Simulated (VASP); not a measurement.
# What goes wrong when the modes of EuTiO3 are computed with a bad input, part 3 of 3

Some phonon runs on EuTiO3 get a fault in the input on purpose. Which of them show, and how? The starting structure is a measured crystal structure from the Crystallography Open Database.

VASP 6.6.1.

Results so far: reference T1u (3) 609.5 cm⁻¹; a loose electronic threshold T1u (3) 615.8 cm⁻¹.

### 4. Modes with a structure that was not relaxed

Level of this step: LDA, DFT+U (Eu f 6 eV, Ti d 4 eV), spin-polarised from a ferromagnetic start; plane waves and PAW (Eu, Ti_sv, O) (VASP).

A slip made on purpose: a structure that was not relaxed. Against step 2 the input has another starting structure (also changed: NELM).

INCAR

```
SYSTEM = EuTiO3
PREC = Accurate
ENCUT = 520
EDIFF = 1E-08
NELM = 60
ISMEAR = 0
SIGMA = 0.03
LREAL = .FALSE.
ALGO = Normal
GGA = CA
NBANDS = 37
ISPIN = 2
MAGMOM = 7 1 0 0 0
LDAU = .TRUE.
LDAUTYPE = 2
LDAUL = 3 2 -1
LDAUU = 6 4 0
LDAUJ = 0 0 0
LDAUPRINT = 1
LASPH = .TRUE.
LMAXMIX = 6
AMIX = 0.2
BMIX = 1E-04
AMIX_MAG = 0.8
BMIX_MAG = 1E-04
LORBIT = 11
LWAVE = .FALSE.
LCHARG = .FALSE.
KPAR = 8
IBRION = 6
NFREE = 2
POTIM = 0.015
NSW = 1
ISIF = 2
```

POSCAR

```
EuTiO3
1.0
    3.9050000000      0.0000000000      0.0000000000
    0.0000000000      3.9050000000      0.0000000000
    0.0000000000      0.0000000000      3.9050000000
Eu Ti O
1 1 3
Direct
    0.0000000000      0.0000000000      0.0000000000
    0.5000000000      0.5000000000      0.5000000000
    0.5000000000      0.0000000000      0.5000000000
    0.0000000000      0.5000000000      0.5000000000
    0.5000000000      0.5000000000      0.0000000000
```

KPOINTS

```
Automatic mesh
0
Gamma
6 6 6
0 0 0
```

The projector-augmented-wave data sets are Eu, Ti_sv and O (PBE family, release 64).

Launch:

```console
$ mpirun -np 8 vasp_std
```

The log of the run:

```text
[... set-up lines as in an earlier step ...]
 entering main loop
       N       E                     dE             d eps       ncg     rms          rms(c)
DAV:   1     0.473245673268E+03    0.47325E+03   -0.20151E+04  4469   0.506E+03
DAV:   2     0.218584512146E+02   -0.45139E+03   -0.38354E+03  4281   0.761E+02
DAV:   3    -0.470591478974E+02   -0.68918E+02   -0.67470E+02  4681   0.194E+02
DAV:   4    -0.533355232516E+02   -0.62764E+01   -0.62400E+01  5682   0.455E+01
[...]
DAV:  23    -0.500551371860E+02   -0.22224E-07   -0.23156E-07  4011   0.245E-03    0.187E-03
DAV:  24    -0.500551372042E+02   -0.18114E-07   -0.40575E-08  4148   0.177E-03    0.176E-03
DAV:  25    -0.500551372051E+02   -0.89858E-09   -0.68851E-09  2414   0.805E-04
   1 F= -.50055137E+02 E0= -.50055137E+02  d E =-.616541E-18  mag=     7.0000
[... from here on, the cycles between the ionic steps are left out ...]
   2 F= -.50054855E+02 E0= -.50054855E+02  d E =-.627339E-18  mag=     7.0000
   3 F= -.50054855E+02 E0= -.50054855E+02  d E =-.629130E-18  mag=     7.0000
   4 F= -.50054100E+02 E0= -.50054100E+02  d E =-.445855E-18  mag=     7.0000
   5 F= -.50054100E+02 E0= -.50054100E+02  d E =-.446015E-18  mag=     7.0000
   6 F= -.50054736E+02 E0= -.50054736E+02  d E =-.601349E-18  mag=     7.0000
   7 F= -.50054736E+02 E0= -.50054736E+02  d E =-.603763E-18  mag=     7.0000
   8 F= -.50053284E+02 E0= -.50053284E+02  d E =-.477318E-18  mag=     7.0000
   9 F= -.50053284E+02 E0= -.50053284E+02  d E =-.478528E-18  mag=     7.0000
 Finite differences progress:
  Degree of freedom:   4/  4
  Displacement:        2/  2
  Total:               8/  8
```

It took 2.5 min on 8 MPI ranks of Intel Xeon 6975P-C (Granite Rapids), shared host; peak memory 3.9 GiB; 16 min of CPU time.

From OUTCAR (step 4):

```text
  Total       -1.2076311     -1.1919243     -1.2076311      0.0000000      0.0000000      0.0000000
  in kB      -32.4923963    -32.0697909    -32.4923963      0.0000000      0.0000000      0.0000000
  external PRESSURE =     -32.3515278 kB  Pullay stress =       0.0000000 kB

 POSITION                                       TOTAL-FORCE (eV/Angst)
 -----------------------------------------------------------------------------------
      0.00000      0.00000      0.00000         0.000000     -0.014769      0.000000
      1.95250      1.95250      1.95250         0.000000     -0.085019      0.000000
      1.95250     -0.01500      1.95250        -0.000000      0.247077     -0.000000
      0.00000      1.95250      1.95250        -0.000000     -0.073645      0.000000
      1.95250      1.95250      0.00000         0.000000     -0.073645      0.000000
 -----------------------------------------------------------------------------------
    total drift:                               -0.000000      0.000336     -0.000000

  FREE ENERGIE OF THE ION-ELECTRON SYSTEM (eV)
  ---------------------------------------------------
  free  energy   TOTEN  =       -50.0532843778 eV

  energy  without entropy=      -50.0532843778  energy(sigma->0) =      -50.05328438

 magnetization (x)
# of ion       s       p       d       f       tot
--------------------------------------------------
    1       -0.012  -0.094   0.031   6.800   6.725
    2        0.000   0.001   0.046   0.000   0.047
    3       -0.001  -0.017   0.000   0.000  -0.017
    4       -0.001  -0.017   0.000   0.000  -0.017
    5       -0.001  -0.017   0.000   0.000  -0.017
--------------------------------------------------
tot         -0.013  -0.144   0.077   6.800   6.719

[... 1 part as in an earlier step ...]

[... 2 further parts left out ...]
[key lines of the parts left out:]
E-fermi :   5.6672
```

With a structure that was not relaxed the modes are T1u (3) 585.0, T1u (2) 251.5, T2u 214.4, T1u (1) 82.3 cm⁻¹; the largest shift is -24.5 cm⁻¹, in T1u (3), from the reference.

### 5. Modes with low precision and real-space projectors

A slip made on purpose: low precision and real-space projectors. Against step 2 the input has PREC = Low and LREAL = Auto (also changed: NELM).

INCAR, as its differences from that of step 4:

```diff
@@ -1,3 +1,3 @@
 SYSTEM = EuTiO3
-PREC = Accurate
+PREC = Low
 ENCUT = 520
@@ -7,3 +7,3 @@
 SIGMA = 0.03
-LREAL = .FALSE.
+LREAL = Auto
 ALGO = Normal
```

POSCAR, as its differences from that of step 4:

```diff
@@ -2,5 +2,5 @@
 1.0
-    3.9050000000      0.0000000000      0.0000000000
-    0.0000000000      3.9050000000      0.0000000000
-    0.0000000000      0.0000000000      3.9050000000
+    3.8830152061      0.0000000000      0.0000000000
+    0.0000000000      3.8830152061      0.0000000000
+    0.0000000000      0.0000000000      3.8830152061
 Eu Ti O
```

KPOINTS is that of step 4.

Launch:

```console
$ mpirun -np 8 vasp_std
```

The log of the run:

```text
[banner, memory and clock lines left out]
running    8 mpi-ranks, on    1 nodes
[...]
[... a notice as in an earlier step ...]

|                                                                             |
|               ----> ADVICE to this user running VASP <----                  |
|                                                                             |
|     You have a (more or less) 'small supercell' and for smaller cells       |
|     it is recommended to use the reciprocal-space projection scheme!        |
|     The real-space optimization is not efficient for small cells and it     |
|     is also less accurate ...                                               |
|     Therefore, set LREAL=.FALSE. in the INCAR file.                         |
|                                                                             |

 [... a notice as in an earlier step ...]

 LDA part: xc-table for (Slater(with rela. corr.)+CA(PZ))
 , standard interpolation
 POSCAR, INCAR and KPOINTS ok, starting setup
[...]
entering main loop
[...]
DAV:   3    -0.472123598636E+02   -0.66202E+02   -0.64904E+02  4681   0.193E+02
DAV:   4    -0.530927435993E+02   -0.58804E+01   -0.58489E+01  5629   0.438E+01
[...]
DAV:  24    -0.500685195148E+02    0.83737E-08   -0.11372E-07  4273   0.630E-03    0.358E-03
DAV:  25    -0.500685195319E+02   -0.17103E-07   -0.73982E-08  3944   0.215E-03    0.229E-03
DAV:  26    -0.500685195318E+02    0.84583E-10   -0.52923E-09  2294   0.776E-04
   1 F= -.50068520E+02 E0= -.50068520E+02  d E =-.544569E-18  mag=     7.0000
[... from here on, the cycles between the ionic steps are left out ...]
   2 F= -.50069778E+02 E0= -.50069778E+02  d E =-.578558E-18  mag=     7.0000
   3 F= -.50069778E+02 E0= -.50069778E+02  d E =-.592817E-18  mag=     7.0000
   4 F= -.50064305E+02 E0= -.50064305E+02  d E =-.438026E-18  mag=     7.0000
   5 F= -.50064305E+02 E0= -.50064305E+02  d E =-.435785E-18  mag=     7.0000
   6 F= -.50069959E+02 E0= -.50069959E+02  d E =-.555841E-18  mag=     7.0000
   7 F= -.50069959E+02 E0= -.50069959E+02  d E =-.487819E-18  mag=     7.0000
   8 F= -.50068364E+02 E0= -.50068364E+02  d E =-.566399E-18  mag=     7.0000
   9 F= -.50068364E+02 E0= -.50068364E+02  d E =-.912303E-18  mag=     7.0000
 Finite differences progress:
  Degree of freedom:   4/  4
  Displacement:        2/  2
  Total:               8/  8
```

It took 84 s on 8 MPI ranks; peak memory 3 GiB.

OUTCAR, selected parts (step 5):

```text
  Total       -1.1763458     -1.1437778     -1.1763458      0.0000000      0.0000000      0.0000000
  in kB      -32.1912846    -31.3000456    -32.1912846      0.0000000      0.0000000      0.0000000
  external PRESSURE =     -31.8942050 kB  Pullay stress =       0.0000000 kB

 POSITION                                       TOTAL-FORCE (eV/Angst)
 -----------------------------------------------------------------------------------
      0.00000      0.00000      0.00000        -0.000000     -0.063673      0.000000
      1.94151      1.94151      1.94151        -0.000000     -0.152934      0.000000
      1.94151     -0.01500      1.94151         0.000000      0.466231     -0.000000
      0.00000      1.94151      1.94151        -0.000000     -0.124812      0.000000
      1.94151      1.94151      0.00000        -0.000000     -0.124812      0.000000
 -----------------------------------------------------------------------------------
    total drift:                                0.000000      0.245801     -0.000053

  FREE ENERGIE OF THE ION-ELECTRON SYSTEM (eV)
  ---------------------------------------------------
  free  energy   TOTEN  =       -50.0683643355 eV

  energy  without entropy=      -50.0683643355  energy(sigma->0) =      -50.06836434

 magnetization (x)
# of ion       s       p       d       f       tot
--------------------------------------------------
    1       -0.012  -0.094   0.031   6.796   6.722
    2        0.000   0.001   0.048   0.000   0.049
    3       -0.001  -0.017   0.000   0.000  -0.017
    4       -0.001  -0.017   0.000   0.000  -0.017
    5       -0.001  -0.017   0.000   0.000  -0.017
--------------------------------------------------
tot         -0.013  -0.144   0.079   6.796   6.718

[... 2 parts as in an earlier step ...]

[... 1 further part left out ...]
[key lines of the parts left out:]
E-fermi :   5.8532
```

Three frequencies should lie near zero, those of the translations, and here fewer than three do (the smallest in size are -105.1, -105.1 and -105.1 cm⁻¹), so no mode of this run is used. As printed, the frequencies run from -105.1 to 796.1 cm⁻¹, imaginary ones as negative numbers.

### 6. Modes with one-sided displacements

A slip made on purpose: one-sided displacements. Against step 2 the input has NFREE = 1 (also changed: NELM).

INCAR, as its differences from that of step 5:

```diff
@@ -1,3 +1,3 @@
 SYSTEM = EuTiO3
-PREC = Low
+PREC = Accurate
 ENCUT = 520
@@ -7,3 +7,3 @@
 SIGMA = 0.03
-LREAL = Auto
+LREAL = .FALSE.
 ALGO = Normal
@@ -30,3 +30,3 @@
 IBRION = 6
-NFREE = 2
+NFREE = 1
 POTIM = 0.015
```

POSCAR is that of step 5.

KPOINTS is that of step 5.

Launch:

```console
$ mpirun -np 8 vasp_std
```

The log of the run:

```text
[... set-up lines as in an earlier step ...]
 entering main loop
       N       E                     dE             d eps       ncg     rms          rms(c)
[... 25 cycles as in an earlier step ...]
   1 F= -.50063846E+02 E0= -.50063846E+02  d E =-.143326E-18  mag=     7.0000
[...]
2 F= -.50063524E+02 E0= -.50063524E+02  d E =-.149099E-18  mag=     7.0000
[...]
3 F= -.50062679E+02 E0= -.50062679E+02  d E =-.107461E-18  mag=     7.0000
[...]
4 F= -.50063441E+02 E0= -.50063441E+02  d E =-.137620E-18  mag=     7.0000
[...]
5 F= -.50061813E+02 E0= -.50061813E+02  d E =-.120401E-18  mag=     7.0000
 Finite differences progress:
  Degree of freedom:   4/  4
  Displacement:        1/  1
  Total:               4/  4
```

Wall time 80 s (8 MPI ranks); peak memory 3.5 GiB; 8.5 min of CPU time.

Parts of OUTCAR (step 6):

```text
  Total        0.0034361      0.0198522      0.0034361      0.0000000      0.0000000      0.0000000
  in kB        0.0940315      0.5432647      0.0940315      0.0000000      0.0000000      0.0000000
  external PRESSURE =       0.2437759 kB  Pullay stress =       0.0000000 kB

 POSITION                                       TOTAL-FORCE (eV/Angst)
 -----------------------------------------------------------------------------------
      0.00000      0.00000      0.00000         0.000000      0.014684      0.000000
      1.94151      1.94151      1.94151         0.000000      0.105501      0.000000
      1.94151      0.01500      1.94151        -0.000000     -0.270992      0.000000
      0.00000      1.94151      1.94151         0.000000      0.075404      0.000000
      1.94151      1.94151      0.00000         0.000000      0.075404      0.000000
 -----------------------------------------------------------------------------------
    total drift:                               -0.000149     -0.000228      0.000000

  FREE ENERGIE OF THE ION-ELECTRON SYSTEM (eV)
  ---------------------------------------------------
  free  energy   TOTEN  =       -50.0618126396 eV

  energy  without entropy=      -50.0618126396  energy(sigma->0) =      -50.06181264

[... 3 parts as in an earlier step ...]

[... 1 further part left out ...]
[key lines of the parts left out:]
E-fermi :   5.8556
```

With one-sided displacements the modes are T1u (3) 609.6, T1u (2) 258.9, T2u 214.7, T1u (1) 92.9 cm⁻¹; the largest shift is -0.3 cm⁻¹, in T2u, from the reference.

### 7. Modes with spin polarisation switched off

A slip made on purpose: spin polarisation switched off. Against step 2 the input has no ISPIN, no MAGMOM and another starting structure (also changed: NELM, NBANDS, AMIX, BMIX, AMIX_MAG and BMIX_MAG). The cell comes from a relaxation at this level, not shown (57.57 Å³).

INCAR

```
SYSTEM = EuTiO3
PREC = Accurate
ENCUT = 520
EDIFF = 1E-08
NELM = 100
ISMEAR = 0
SIGMA = 0.03
LREAL = .FALSE.
ALGO = Normal
GGA = CA
NBANDS = 29
LDAU = .TRUE.
LDAUTYPE = 2
LDAUL = 3 2 -1
LDAUU = 6 4 0
LDAUJ = 0 0 0
LDAUPRINT = 1
LASPH = .TRUE.
LMAXMIX = 6
LORBIT = 11
LWAVE = .FALSE.
LCHARG = .FALSE.
KPAR = 8
IBRION = 6
NFREE = 2
POTIM = 0.015
NSW = 1
ISIF = 2
```

POSCAR, as its differences from that of step 6:

```diff
@@ -2,5 +2,5 @@
 1.0
-    3.8830152061      0.0000000000      0.0000000000
-    0.0000000000      3.8830152061      0.0000000000
-    0.0000000000      0.0000000000      3.8830152061
+    3.8613876874      0.0000000000      0.0000000000
+    0.0000000000      3.8613876874      0.0000000000
+    0.0000000000      0.0000000000      3.8613876874
 Eu Ti O
```

KPOINTS is that of step 6.

Launch:

```console
$ mpirun -np 8 vasp_std
```

The log of the run:

```text
[... set-up lines as in an earlier step ...]
 entering main loop
       N       E                     dE             d eps       ncg     rms          rms(c)
DAV:   1     0.468752057051E+03    0.46875E+03   -0.21253E+04  1659   0.655E+03
DAV:   2     0.588291310312E+02   -0.40992E+03   -0.38150E+03  1619   0.848E+02
DAV:   3    -0.340810977763E+02   -0.92910E+02   -0.87992E+02  2045   0.249E+02
DAV:   4    -0.421232513135E+02   -0.80422E+01   -0.78709E+01  2158   0.662E+01
[...]
DAV:  30    -0.402019641529E+02    0.26511E-06   -0.27576E-07  1958   0.102E-02    0.611E-03
DAV:  31    -0.402019641332E+02    0.19657E-07   -0.10217E-07  1858   0.393E-03    0.552E-03
DAV:  32    -0.402019641332E+02    0.33651E-10   -0.78404E-09   888   0.176E-03
   1 F= -.40201964E+02 E0= -.40195352E+02  d E =-.132233E-01
[... from here on, the cycles between the ionic steps are left out ...]
   2 F= -.40201580E+02 E0= -.40194963E+02  d E =-.132329E-01
   3 F= -.40201580E+02 E0= -.40194963E+02  d E =-.132340E-01
   4 F= -.40200276E+02 E0= -.40193671E+02  d E =-.132105E-01
   5 F= -.40200276E+02 E0= -.40193670E+02  d E =-.132116E-01
   6 F= -.40201531E+02 E0= -.40194917E+02  d E =-.132286E-01
   7 F= -.40201531E+02 E0= -.40194917E+02  d E =-.132284E-01
   8 F= -.40199483E+02 E0= -.40192872E+02  d E =-.132220E-01
   9 F= -.40199483E+02 E0= -.40192872E+02  d E =-.132219E-01
 Finite differences progress:
  Degree of freedom:   4/  4
  Displacement:        2/  2
  Total:               8/  8
```

Elapsed: 1.9 min, on 8 MPI ranks; peak memory 2.5 GiB.

From OUTCAR (step 7):

```text
  Total        0.0017871      0.0188911      0.0017871      0.0000000      0.0000000      0.0000000
  in kB        0.0497309      0.5256994      0.0497309      0.0000000      0.0000000      0.0000000
  external PRESSURE =       0.2083871 kB  Pullay stress =       0.0000000 kB

 POSITION                                       TOTAL-FORCE (eV/Angst)
 -----------------------------------------------------------------------------------
      0.00000      0.00000      0.00000        -0.000000     -0.022608      0.000000
      1.93069      1.93069      1.93069         0.000000     -0.170050      0.000000
      1.93069     -0.01500      1.93069         0.000000      0.327755      0.000000
      0.00000      1.93069      1.93069         0.000000     -0.067549      0.000000
      1.93069      1.93069      0.00000         0.000000     -0.067549      0.000000
 -----------------------------------------------------------------------------------
    total drift:                               -0.000001      0.000348     -0.000000

  FREE ENERGIE OF THE ION-ELECTRON SYSTEM (eV)
  ---------------------------------------------------
  free  energy   TOTEN  =       -40.1994827723 eV

  energy  without entropy=      -40.1862608917  energy(sigma->0) =      -40.19287183

[... 3 further parts left out ...]
[key lines of the parts left out:]
E-fermi :   6.9220
```

With spin polarisation switched off the modes are T1u (3) 661.6, T1u (2) 295.7, T2u 211.2, T1u (1) 109.9 cm⁻¹; the largest shift is +52.1 cm⁻¹, in T1u (3), from the reference.

### 8. Comparison

```csv
run,ended,T1u (3),T1u (2),T2u,T1u (1),core minutes
reference,converged,609.5,258.7,215.0,93.1,18.9
a loose electronic threshold,converged,615.8,259.9,221.4,100.8,10.7
a structure that was not relaxed,converged,585.0,251.5,214.4,82.3,20.0
low precision and real-space projectors,"finished, not usable",-,-,-,-,11.2
one-sided displacements,converged,609.6,258.9,214.7,92.9,10.7
spin polarisation switched off,converged,661.6,295.7,211.2,109.9,15.1
```

Modes are in cm⁻¹, degenerate ones as one, matched between runs by symmetry and order. A number in brackets counts the listed modes of one symmetry from the lowest. The symmetry labels come from an automatic analysis and can be wrong where levels nearly coincide. Core minutes are wall time times ranks of the run shown, on a shared host.

### 9. Results

```
T1u (3), reference                               : 609.5 cm⁻¹
T1u (1), reference                               : 93.1 cm⁻¹
T1u (3), a loose electronic threshold            : 615.8 cm⁻¹
T1u (1), a loose electronic threshold            : 100.8 cm⁻¹
T1u (3), a structure that was not relaxed        : 585.0 cm⁻¹
T1u (1), a structure that was not relaxed        : 82.3 cm⁻¹
T1u (3), one-sided displacements                 : 609.6 cm⁻¹
T1u (1), one-sided displacements                 : 92.9 cm⁻¹
T1u (3), spin polarisation switched off          : 661.6 cm⁻¹
T1u (1), spin polarisation switched off          : 109.9 cm⁻¹
run with low precision and real-space projectors : finished, not usable
```

In words: Finished, but so rough that the translations don't all come out near zero: low precision and real-space projectors. Finished, but with signs in the output that stand out against the reference: a loose electronic threshold, with modes off by up to +7.7 cm⁻¹, in T1u (1) (signs: a translation at -11 cm⁻¹ instead of zero); a structure that was not relaxed, with modes off by up to -24 cm⁻¹, in T1u (3) (signs: a pressure of -3.3 GPa on the undisplaced cell); spin polarisation switched off, with modes off by up to +52 cm⁻¹, in T1u (3) (signs: no moments, where the reference has 7.00 μB a cell and -6.4 GPa at the first ionic step (of the first relaxations, not shown; reference: -3.3 GPa)). Little came of one-sided displacements in this material. The frequencies are harmonic, and the splitting of polar modes by their long-range field is left out. Further runs on this material are not shown.

[Lines on the potential files, build, host, timing and source positions are cut from VASP's logs without a mark.]

[Logs are printed without paths, hosts, clocks, repeated set-up lines and the standing remarks that a program may print on its own settings, such as how far it seeks lower states.]

[Hosts, paths, dates, database ids (printed as entryN), source tags and the programs' standing remarks are cut or masked in the printed files.]
